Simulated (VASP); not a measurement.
# ZrHg (P4/mmm) in VASP: notebook

ZrHg is run at these levels: r2SCAN; tasks: single point.

All numbers are computed with VASP 6.6.1; they aren't measurements. Logs are shortened: lines on timing, memory, paths and dates and some standing lists are left out, and cuts for length are marked.

## 1. The cell of the first run

Symmetry: P4/mmm, No. 123, tetragonal system. Conventional cell: a = 3.147 Å, b = 3.147 Å, c = 4.170 Å, α = 90.00°, β = 90.00°, γ = 90.00°. Zr (site symmetry 4/mmm) has 8 Hg at 3.05 Å and 4 Zr at 3.15 Å within 4.0 Å. Within 4.0 Å of Hg (site symmetry 4/mmm) lie 8 Zr at 3.05 Å and 4 Hg at 3.15 Å.

## 2. Single point, r2SCAN

Input file POSCAR:

```
ZrHg
1.0
    3.1470000000      0.0000000000      0.0000000000
    0.0000000000      3.1470000000      0.0000000000
    0.0000000000      0.0000000000      4.1700000000
Zr Hg
1 1
Direct
    0.5000000000      0.5000000000      0.5000000000
    0.0000000000      0.0000000000      0.0000000000
```

Input file INCAR.step1:

```
ALGO     = Normal         # electronic algorithm
EDIFF    = 1E-4           # SCF threshold, eV
ENCUT    = 520            # plane-wave cutoff, eV
GGA      = PE             # functional
ISMEAR   = 0              # smearing method
LASPH    = True           # aspherical terms in the spheres
LCHARG   = False          # write CHGCAR
LREAL    = False          # projectors in reciprocal space
LWAVE    = True           # write WAVECAR
NBANDS   = 19             # bands
NELM     = 80             # most SCF steps
PREC     = Accurate       # precision mode
SIGMA    = 0.1            # smearing width, eV
```

Input file INCAR.step2:

```
ALGO     = Normal         # electronic algorithm
EDIFF    = 1E-6           # SCF threshold, eV
ENCUT    = 520            # plane-wave cutoff, eV
ISIF     = 2              # what is computed and relaxed
ISMEAR   = 0              # smearing method
ISTART   = 1            
LASPH    = True           # aspherical terms in the spheres
LCHARG   = True           # write CHGCAR
LELF     = True           # ELF
LMIXTAU  = True         
LREAL    = False          # projectors in reciprocal space
LVHAR    = True         
LWAVE    = False          # write WAVECAR
METAGGA  = R2SCAN         # meta-GGA
NBANDS   = 19             # bands
NELM     = 80             # most SCF steps
PREC     = Accurate       # precision mode
SIGMA    = 0.1            # smearing width, eV
```

Input file KPOINTS:

```
k-points
0
Gamma
  6 6 4
```

Potentials or basis: VASP PAW PBE potentials, release 64 (Zr_sv, Hg).

The run is started by

```bash
$ cat potpaw_PBE.64/Zr_sv/POTCAR potpaw_PBE.64/Hg/POTCAR > POTCAR
$ cp INCAR.step1 INCAR
$ mpirun -np 1 vasp_std > vasp.out
$ cp INCAR.step2 INCAR
$ mpirun -np 1 vasp_std > vasp.out
```

OUTCAR:

```text
EDIFF = 1E-6
   ENCUT = 520
   ISIF = 2
   ISMEAR = 0
   ISTART = 1
   LASPH = True
   LREAL = False
   METAGGA = R2SCAN
   NELM = 80
   PREC = Accurate

 ion  position               nearest neighbor table
   1  0.500  0.500  0.500-   2 3.05   2 3.05   2 3.05   2 3.05   2 3.05   2 3.05   2 3.05   2 3.05

   2  0.000  0.000  0.000-   1 3.05   1 3.05   1 3.05   1 3.05   1 3.05   1 3.05   1 3.05   1 3.05

  LATTYP: Found a simple tetragonal cell.
 ALAT       =     3.1470000000
 C/A-ratio  =     1.3250714967

  Lattice vectors:

 A1 = (   3.1470000000,   0.0000000000,   0.0000000000)
 A2 = (   0.0000000000,   3.1470000000,   0.0000000000)
 A3 = (   0.0000000000,   0.0000000000,   4.1700000000)

Analysis of symmetry for initial positions (statically):
=====================================================================
 Subroutine PRICEL returns:
 Original cell was already a primitive cell.

 Routine SETGRP: Setting up the symmetry group for a
 simple tetragonal supercell.

 Subroutine GETGRP returns: Found 16 space group operations
 (whereof 16 operations were pure point group operations)
 out of a pool of 16 trial point group operations.

The static configuration has the point symmetry D_4h.

Analysis of symmetry for dynamics (positions and initial velocities):
=====================================================================
 Subroutine PRICEL returns:
 Original cell was already a primitive cell.

 Routine SETGRP: Setting up the symmetry group for a
 simple tetragonal supercell.

 Subroutine GETGRP returns: Found 16 space group operations
 (whereof 16 operations were pure point group operations)
 out of a pool of 16 trial point group operations.

The dynamic configuration has the point symmetry D_4h.

 Subroutine INISYM returns: Found 16 space group operations
 (whereof 16 operations are pure point group operations),
 and found     1 'primitive' translations

----------------------------------------------------------------------------------------

                                     Primitive cell

  volume of cell :      41.2980

  direct lattice vectors                    reciprocal lattice vectors
     3.147000000  0.000000000  0.000000000     0.317762949  0.000000000  0.000000000
     0.000000000  3.147000000  0.000000000     0.000000000  0.317762949  0.000000000
     0.000000000  0.000000000  4.170000000     0.000000000  0.000000000  0.239808153

  length of vectors
     3.147000000  3.147000000  4.170000000     0.317762949  0.317762949  0.239808153

  position of ions in fractional coordinates (direct lattice)
     0.500000000  0.500000000  0.500000000
     0.000000000  0.000000000  0.000000000

  ion indices of the primitive-cell ions
   primitive index   ion index
                 1           1
                 2           2

----------------------------------------------------------------------------------------

 KPOINTS: k-points

Automatic generation of k-mesh.
 Grid dimensions read from file:
 generate k-points for:    6    6    4

 Generating k-lattice:

  Cartesian coordinates                     Fractional coordinates (reciprocal lattice)
     0.052960491  0.000000000  0.000000000     0.166666667  0.000000000  0.000000000
     0.000000000  0.052960491  0.000000000     0.000000000  0.166666667  0.000000000
     0.000000000  0.000000000  0.059952038     0.000000000  0.000000000  0.250000000

  Length of vectors
     0.052960491  0.052960491  0.059952038

  Shift w.r.t. Gamma in fractional coordinates (k-lattice)
     0.000000000  0.000000000  0.000000000

 Subroutine IBZKPT returns following result:
 ===========================================

 Found     30 irreducible k-points:

 Following reciprocal coordinates:
            Coordinates               Weight
  0.000000  0.000000  0.000000      1.000000
  0.166667  0.000000  0.000000      4.000000
  0.333333  0.000000  0.000000      4.000000
  0.500000  0.000000  0.000000      2.000000
  0.166667  0.166667  0.000000      4.000000
  0.333333  0.166667  0.000000      8.000000
[... 16 lines left out ...]
[... 48 lines left out ...]
  band No.  band energies     occupation
      1     -43.4705      2.00000
      2     -20.9506      2.00000
      3     -20.6183      2.00000
      4     -20.4332      2.00000
      5      -1.6457      2.00000
      6      -1.1652      2.00000
[... 11 lines left out ...]
     18      16.7960      0.00000
     19      17.0972      0.00000

 k-point     3 :       0.3333    0.0000    0.0000
  band No.  band energies     occupation
      1     -43.4386      2.00000
      2     -20.9478      2.00000
      3     -20.9174      2.00000
      4     -20.4056      2.00000
      5      -1.2933      2.00000
      6      -0.6994      2.00000
[... 11 lines left out ...]
     18      16.3100      0.00000
     19      19.5311      0.00000

 k-point     4 :       0.5000    0.0000    0.0000
  band No.  band energies     occupation
      1     -43.4225      2.00000
      2     -21.1066      2.00000
      3     -20.9007      2.00000
      4     -20.3918      2.00000
      5      -1.1865      2.00000
      6      -0.8333      2.00000
[... 11 lines left out ...]
     18      17.5600      0.00000
     19      18.8180      0.00000

 k-point     5 :       0.1667    0.1667    0.0000
  band No.  band energies     occupation
      1     -43.4549      2.00000
      2     -20.9333      2.00000
      3     -20.6114      2.00000
      4     -20.5914      2.00000
      5      -1.1032      2.00000
      6      -1.0366      2.00000
[... 11 lines left out ...]
     18      13.9865      0.00000
     19      17.9232      0.00000
[... 334 lines left out ...]
      2     -21.0298      2.00000
      3     -20.4482      2.00000
      4     -20.4482      2.00000
      5      -1.3788      2.00000
      6      -1.3759      2.00000
[... 11 lines left out ...]
     18      19.9826      0.00000
     19      20.4126      0.00000

 k-point    22 :       0.1667    0.0000    0.5000
  band No.  band energies     occupation
      1     -43.4684      2.00000
      2     -21.0051      2.00000
      3     -20.6143      2.00000
      4     -20.4332      2.00000
      5      -1.3663      2.00000
      6      -0.9018      2.00000
[... 11 lines left out ...]
     18      18.7016      0.00000
     19      19.6771      0.00000

 k-point    23 :       0.3333    0.0000    0.5000
  band No.  band energies     occupation
      1     -43.4372      2.00000
      2     -20.9554      2.00000
      3     -20.9342      2.00000
      4     -20.4029      2.00000
      5      -1.3609      2.00000
      6      -1.0652      2.00000
[... 11 lines left out ...]
     18      16.1521      0.00000
     19      19.4047      0.00000

 k-point    24 :       0.5000    0.0000    0.5000
  band No.  band energies     occupation
      1     -43.4215      2.00000
      2     -21.0886      2.00000
      3     -20.9304      2.00000
      4     -20.3876      2.00000
      5      -1.3683      2.00000
      6      -1.2830      2.00000
[... 11 lines left out ...]
     18      15.6212      0.00000
     19      19.2443      0.00000

 [... further k-points ...]

------------------------ aborting loop because EDIFF is reached ----------------------------------------

  FORCE on cell =-STRESS in cart. coord.  units (eV):
  Direction    XX          YY          ZZ          XY          YZ          ZX
  --------------------------------------------------------------------------------------
  -------------------------------------------------------------------------------------
  Total        1.2707612      1.2707612      0.3727884      0.0000000      0.0000000      0.0000000
  in kB       49.2997815     49.2997815     14.4625007      0.0000000      0.0000000      0.0000000
  external PRESSURE =      37.6873546 kB  Pullay stress =       0.0000000 kB

 VOLUME and BASIS-vectors are now :
 -----------------------------------------------------------------------------
  energy-cutoff  :      520.00
  volume of cell :       41.30
      direct lattice vectors                 reciprocal lattice vectors
     3.147000000  0.000000000  0.000000000     0.317762949  0.000000000  0.000000000
     0.000000000  3.147000000  0.000000000     0.000000000  0.317762949  0.000000000
     0.000000000  0.000000000  4.170000000     0.000000000  0.000000000  0.239808153

 POSITION                                       TOTAL-FORCE (eV/Angst)
 -----------------------------------------------------------------------------------
      1.57350      1.57350      2.08500         0.000000      0.000000      0.000000
      0.00000      0.00000      0.00000         0.000000      0.000000      0.000000
 -----------------------------------------------------------------------------------
    total drift:                                0.000000      0.000000     -0.000000

  FREE ENERGIE OF THE ION-ELECTRON SYSTEM (eV)
  ---------------------------------------------------
  free  energy   TOTEN  =       -72.5515538153 eV

  energy  without entropy=      -72.5456627158  energy(sigma->0) =      -72.54860827
```

It took 91 s on 1 thread of Intel Xeon 8259CL, shared host; peak memory 0.17 GiB.

Results:

```
Free energy            : -72.5516 eV
Pressure               : 3.8 GPa
Band gap on the k mesh : zero (bands 12 and 13 overlap by 1.37 eV)
```

Stress tensor (GPa, compression positive):
```
4.93 0.00 0.00
0.00 4.93 0.00
0.00 0.00 1.45
```

Levels at points of the mesh, in eV from the Fermi level:
| k point | band 8 | band 9 | band 10 | band 11 | band 12 | band 13 | band 14 | band 15 | band 16 | band 17 |
| --- | --- | --- | --- | --- | --- | --- | --- | --- | --- | --- |
| (0.00, 0.00, 0.00) | -7.40 | -7.40 | -6.95 | -0.80 | -0.38 | 1.74 | 3.63 | 3.63 | 4.74 | 8.28 |
| (0.50, 0.00, 0.00) | -7.47 | -7.23 | -3.88 | -3.77 | -1.33 | -0.48 | 2.03 | 3.39 | 6.41 | 7.85 |
| (0.50, 0.50, 0.00) | -7.92 | -6.33 | -3.02 | 0.51 | 0.51 | 1.90 | 1.90 | 2.18 | 5.06 | 6.01 |
| (0.00, 0.00, 0.50) | -7.30 | -6.93 | -6.52 | -4.64 | -1.17 | 1.69 | 2.13 | 2.13 | 4.62 | 12.38 |
| (0.50, 0.00, 0.50) | -7.37 | -7.28 | -4.42 | -1.30 | -0.36 | -0.21 | 2.88 | 3.53 | 3.66 | 5.57 |
| (0.50, 0.50, 0.50) | -7.10 | -6.32 | -2.77 | -2.17 | -2.17 | 0.03 | 3.27 | 6.03 | 7.18 | 7.18 |

Caveat: the k points lie up to 0.38 Å⁻¹ apart, too coarse for converged energies and pressures of a metal; the PAW data sets were made with another functional, which shifts forces and pressure a little; spin-orbit coupling is left out, which moves the levels of the heavy elements.

## 3. Single point, r2SCAN

POSCAR is that of step 2.

Input file INCAR.step1:

```
ALGO = Normal
EDIFF = 1E-4
ENCUT = 520
GGA = PE
ISMEAR = 0
LASPH = True
LCHARG = False
LREAL = False
LWAVE = True
NBANDS = 19
NELM = 100
PREC = Accurate
SIGMA = 0.1
```

Input file INCAR.step2:

```
ALGO = Normal
EDIFF = 1E-7
ENCUT = 520
ISIF = 2
ISMEAR = 0
ISTART = 1
LASPH = True
LCHARG = False
LMIXTAU = True
LREAL = False
LWAVE = False
METAGGA = R2SCAN
NBANDS = 19
NELM = 100
PREC = Accurate
SIGMA = 0.1
```

Input file KPOINTS:

```
k-points
0
Gamma
  8 8 6
```

Potentials or basis: VASP PAW PBE potentials, release 64 (Zr_sv, Hg).

The run is started by

```bash
$ cat potpaw_PBE.64/Zr_sv/POTCAR potpaw_PBE.64/Hg/POTCAR > POTCAR
$ cp INCAR.step1 INCAR
$ mpirun -np 1 vasp_std > vasp.out
$ cp INCAR.step2 INCAR
$ mpirun -np 1 vasp_std > vasp.out
```

Run time: 2.3 min. Hardware: 1 thread of Intel Xeon 8259CL, shared host; peak memory 0.19 GiB.

It converged, with:

```
Free energy            : -72.5722 eV
Pressure               : 3.6 GPa
Band gap on the k mesh : zero (bands 12 and 13 overlap by 1.33 eV)
```

Stress tensor (GPa, compression positive):
```
3.01 0.00 0.00
0.00 3.01 0.00
0.00 0.00 4.64
```

Levels at points of the mesh, in eV from the Fermi level:
```
           k point  band 9  band 10  band 11  band 12  band 13  band 14  band 15  band 16
(0.00, 0.00, 0.00)   -7.52    -7.10    -0.90    -0.49     1.64     3.54     3.54     4.65
(0.50, 0.00, 0.00)   -7.36    -4.01    -3.89    -1.42    -0.59     1.95     3.31     6.31
(0.50, 0.50, 0.00)   -6.47    -3.13     0.39     0.39     1.81     1.81     2.05     4.95
(0.00, 0.00, 0.50)   -7.08    -6.63    -4.73    -1.27     1.58     2.04     2.04     4.54
(0.50, 0.00, 0.50)   -7.40    -4.54    -1.43    -0.46    -0.30     2.79     3.42     3.57
(0.50, 0.50, 0.50)   -6.47    -2.85    -2.27    -2.27    -0.09     3.16     5.94     7.08
```

Caveat: the cell stands under pressure; the PAW data sets were made with another functional, which shifts forces and pressure a little; spin-orbit coupling is left out, which moves the levels of the heavy elements.

## 4. Single point, r2SCAN

POSCAR is that of step 3.

Input file INCAR.step1:

```
SYSTEM = ZrHg
  PREC = Accurate
  ENCUT = 520
  ISMEAR = 0
  SIGMA = 0.1
  LREAL = .False.
  LASPH = .True.
  NELM = 60
  NBANDS = 19
  GGA = PE
  ALGO = Normal
  EDIFF = 1E-4
  LWAVE = .True.
  LCHARG = .False.
```

Input file INCAR.step2:

```
SYSTEM = ZrHg
  PREC = Accurate
  ENCUT = 520
  EDIFF = 1E-7
  ISMEAR = 0
  SIGMA = 0.1
  LREAL = .False.
  LASPH = .True.
  NELM = 60
  ALGO = Normal
  ISIF = 2
  LWAVE = .False.
  LCHARG = .True.
  METAGGA = R2SCAN
  LMIXTAU = .True.
  LELF = .True.
  LVHAR = .True.
  NBANDS = 19
  ISTART = 1
```

Input file KPOINTS:

```
Automatic mesh
0
Gamma
  10 10 8
  0 0 0
```

The run is started by

```bash
$ cat potpaw_PBE.64/Zr_sv/POTCAR potpaw_PBE.64/Hg/POTCAR > POTCAR
$ cp INCAR.step1 INCAR
$ mpirun -np 1 vasp_std > vasp.out
$ cp INCAR.step2 INCAR
$ mpirun -np 1 vasp_std > vasp.out
```

It took 3.6 min on 1 thread of Intel Xeon 8259CL, shared host; peak memory 0.22 GiB.

The run converged. Its results:

```yaml
Free_energy: -72.5558 eV
Pressure: 3.6 GPa
Band_gap_on_the_k_mesh: zero (bands 12 and 13 overlap by 1.25 eV)
```

Stress tensor (GPa, compression positive):
```
3.33 0.00 0.00
0.00 3.33 0.00
0.00 0.00 4.12
```

Levels at points of the mesh, in eV from the Fermi level:
| k point | band 8 | band 9 | band 10 | band 11 | band 12 | band 13 | band 14 | band 15 | band 16 | band 17 |
| --- | --- | --- | --- | --- | --- | --- | --- | --- | --- | --- |
| (0.00, 0.00, 0.00) | -7.49 | -7.49 | -7.07 | -0.87 | -0.46 | 1.68 | 3.58 | 3.58 | 4.68 | 8.20 |
| (0.50, 0.00, 0.00) | -7.59 | -7.32 | -3.98 | -3.86 | -1.38 | -0.55 | 1.97 | 3.35 | 6.35 | 7.78 |
| (0.50, 0.50, 0.00) | -8.00 | -6.44 | -3.10 | 0.42 | 0.42 | 1.85 | 1.85 | 2.09 | 4.97 | 5.96 |
| (0.00, 0.00, 0.50) | -7.40 | -7.05 | -6.60 | -4.70 | -1.23 | 1.61 | 2.08 | 2.08 | 4.56 | 12.28 |
| (0.50, 0.00, 0.50) | -7.47 | -7.36 | -4.51 | -1.39 | -0.43 | -0.27 | 2.81 | 3.45 | 3.61 | 5.51 |
| (0.50, 0.50, 0.50) | -7.19 | -6.44 | -2.83 | -2.23 | -2.23 | -0.06 | 3.20 | 5.98 | 7.11 | 7.11 |

Caveat: the cell stands under pressure; the PAW data sets were made with another functional, which shifts forces and pressure a little; spin-orbit coupling is left out, which moves the levels of the heavy elements.

## 5. Single point, r2SCAN

POSCAR is that of step 4.

Input file INCAR.step1:

```
  ALGO = Normal
  EDIFF = 1E-4
  ENCUT = 520
  GGA = PE
  ISMEAR = 0
  LASPH = True
  LCHARG = False
  LREAL = False
  LWAVE = True
  NBANDS = 19
  NELM = 80
  PREC = Accurate
  SIGMA = 0.1
```

Input file INCAR.step2:

```
  ALGO = Normal
  EDIFF = 1E-6
  ENCUT = 520
  ISIF = 2
  ISMEAR = 0
  ISTART = 1
  LASPH = True
  LCHARG = False
  LMIXTAU = True
  LREAL = False
  LWAVE = False
  METAGGA = R2SCAN
  NBANDS = 19
  NELM = 80
  PREC = Accurate
  SIGMA = 0.1
```

Input file KPOINTS:

```
k-points
0
Gamma
  14 14 12
```

The run is started by

```bash
$ cat potpaw_PBE.64/Zr_sv/POTCAR potpaw_PBE.64/Hg/POTCAR > POTCAR
$ cp INCAR.step1 INCAR
$ mpirun -np 1 vasp_std > vasp.out
$ cp INCAR.step2 INCAR
$ mpirun -np 1 vasp_std > vasp.out
```

Wall time 8.1 min (1 thread of Intel Xeon 8259CL, shared host); peak memory 0.32 GiB.

It converged, with:

```yaml
Free_energy: -72.5631 eV
Pressure: 3.5 GPa
Band_gap_on_the_k_mesh: zero (bands 12 and 13 overlap by 1.36 eV)
```

Stress tensor (GPa, compression positive):
```
2.84 0.00 0.00
0.00 2.84 0.00
0.00 0.00 4.92
```

Levels at points of the mesh, in eV from the Fermi level:
| k point | band 9 | band 10 | band 11 | band 12 | band 13 | band 14 | band 15 | band 16 |
| --- | --- | --- | --- | --- | --- | --- | --- | --- |
| (0.00, 0.00, 0.00) | -7.52 | -7.09 | -0.89 | -0.48 | 1.65 | 3.56 | 3.56 | 4.67 |
| (0.50, 0.00, 0.00) | -7.35 | -4.00 | -3.88 | -1.40 | -0.57 | 1.96 | 3.32 | 6.33 |
| (0.50, 0.50, 0.00) | -6.47 | -3.12 | 0.40 | 0.40 | 1.83 | 1.83 | 2.07 | 4.96 |
| (0.00, 0.00, 0.50) | -7.08 | -6.62 | -4.72 | -1.25 | 1.59 | 2.06 | 2.06 | 4.55 |
| (0.50, 0.00, 0.50) | -7.39 | -4.53 | -1.42 | -0.44 | -0.29 | 2.81 | 3.43 | 3.58 |
| (0.50, 0.50, 0.50) | -6.47 | -2.84 | -2.26 | -2.26 | -0.09 | 3.18 | 5.96 | 7.09 |

Caveat: the cell stands under pressure; the PAW data sets were made with another functional, which shifts forces and pressure a little; spin-orbit coupling is left out, which moves the levels of the heavy elements.

## 6. Summary

| k mesh | gap on the mesh (eV) | pressure (GPa) |
| --- | --- | --- |
| 6 × 6 × 4 | none | 3.8 |
| 8 × 8 × 6 | none | 3.6 |
| 10 × 10 × 8 | none | 3.6 |
| 14 × 14 × 12 | none | 3.5 |

Alike in all rows: task single point; level r2SCAN; potentials or basis VASP PAW PBE potentials, release 64 (Zr_sv, Hg); no spin polarisation; cell as given; cutoff (eV) 520; smearing gaussian 0.1 eV.

Caveats: some runs use coarse meshes; the PAW data sets were made with another functional, which shifts forces and pressure a little; spin-orbit coupling is left out, which moves the levels of the heavy elements; the cell stands under pressure (at least some runs).

Absolute energies hang on the potentials; compare differences alone.
